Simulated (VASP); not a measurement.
This VASP 6.6.1 run on TmIr needs a look.

File INCAR:

```
SYSTEM = TmIr
PREC = Accurate
ENCUT = 600
EDIFF = 1E-6
ISMEAR = -1
SIGMA = 0.05
LREAL = .False.
LASPH = .True.
NELM = 68
ALGO = Normal
ISIF = 3
LWAVE = .False.
LCHARG = .False.
ISPIN = 2
MAGMOM = 0.6 2
LORBIT = 11
LMAXMIX = 6
GGA = B5
ALDAX = 1.0
AGGAX = 1.0
AGGAC = 1.0
ALDAC = 0.0
IBRION = 2
NSW = 30
EDIFFG = -0.01
```

KPOINTS

```
Automatic mesh
0
Gamma
  3 3 3
  0 0 0
```

File POSCAR:

```
TmIr
1.0
    6.3362500000      0.0000000000      0.0000000000
    0.0000000000      6.3362500000      0.0000000000
    0.0000000000      0.0000000000      6.3362500000
Ir Tm
1 1
Direct
    0.0000000000      0.0000000000      0.0000000000
    0.5000000000      0.5000000000      0.5000000000
```

Potentials or basis: VASP PAW PBE potentials, release 64 (Ir, Tm).

Command:

```bash
$ cat potpaw_PBE.64/Ir/POTCAR potpaw_PBE.64/Tm/POTCAR > POTCAR
$ mpirun -np 1 vasp_std > vasp.out
```

OUTCAR:

```text
SYSTEM = TmIr
   PREC = Accurate
   ENCUT = 600
   EDIFF = 1E-6
   ISMEAR = -1
   LREAL = .False.
   LASPH = .True.
   NELM = 68
   ISIF = 3
   ISPIN = 2
   LORBIT = 11
   GGA = B5
   IBRION = 2
   NSW = 30
   EDIFFG = -0.01

 ion  position               nearest neighbor table
   1  0.000  0.000  0.000-
[... 188 lines left out ...]
  external PRESSURE =     472.0655240 kB  Pullay stress =       0.0000000 kB

 VOLUME and BASIS-vectors are now :
 -----------------------------------------------------------------------------
  energy-cutoff  :      600.00
  volume of cell :      254.39
      direct lattice vectors                 reciprocal lattice vectors
     6.336250000  0.000000000  0.000000000     0.157822056  0.000000000  0.000000000
     0.000000000  6.336250000  0.000000000     0.000000000  0.157822056  0.000000000
     0.000000000  0.000000000  6.336250000     0.000000000  0.000000000  0.157822056

 POSITION                                       TOTAL-FORCE (eV/Angst)
 -----------------------------------------------------------------------------------
      0.00000      0.00000      0.00000         0.000000      0.000000      0.000000
      3.16812      3.16812      3.16812         0.000000      0.000000      0.000000
 -----------------------------------------------------------------------------------
    total drift:                                0.000000      0.000000      0.000000

  FREE ENERGIE OF THE ION-ELECTRON SYSTEM (eV)
  ---------------------------------------------------
  free  energy   TOTEN  =        -4.2650926632 eV

  energy  without entropy=       -4.1061377134  energy(sigma->0) =       -4.18561519

 total charge

# of ion       s       p       d       f       tot
--------------------------------------------------
    1        0.811   0.004   6.696   0.000   7.511
    2        2.328   5.852   0.007  12.467  20.655
--------------------------------------------------
tot          3.139   5.856   6.703  12.467  28.166

 magnetization (x)

# of ion       s       p       d       f       tot
--------------------------------------------------
    1        0.072   0.000   2.135   0.000   2.207
    2        0.052  -0.016  -0.002   1.386   1.420
--------------------------------------------------
tot          0.124  -0.015   2.133   1.386   3.627
```

On the terminal:

```text
POSCAR found type information on POSCAR IrTm
[... 35 lines left out ...]

 soft stop encountered!  aborting job ...
 deleting file STOPCAR
```

Q: How did it end, and where is the flaw?

A: The run was cut off at its time limit. The input holds a flaw that was put in on purpose: cell typed in bohr.

Time and hardware: the BLYP cell relaxation behind this (2 atoms in its input) was stopped at its time limit after 5.2 min of wall time on one MPI rank of Intel Xeon Platinum 8488C (Sapphire Rapids). The host was shared with other jobs.
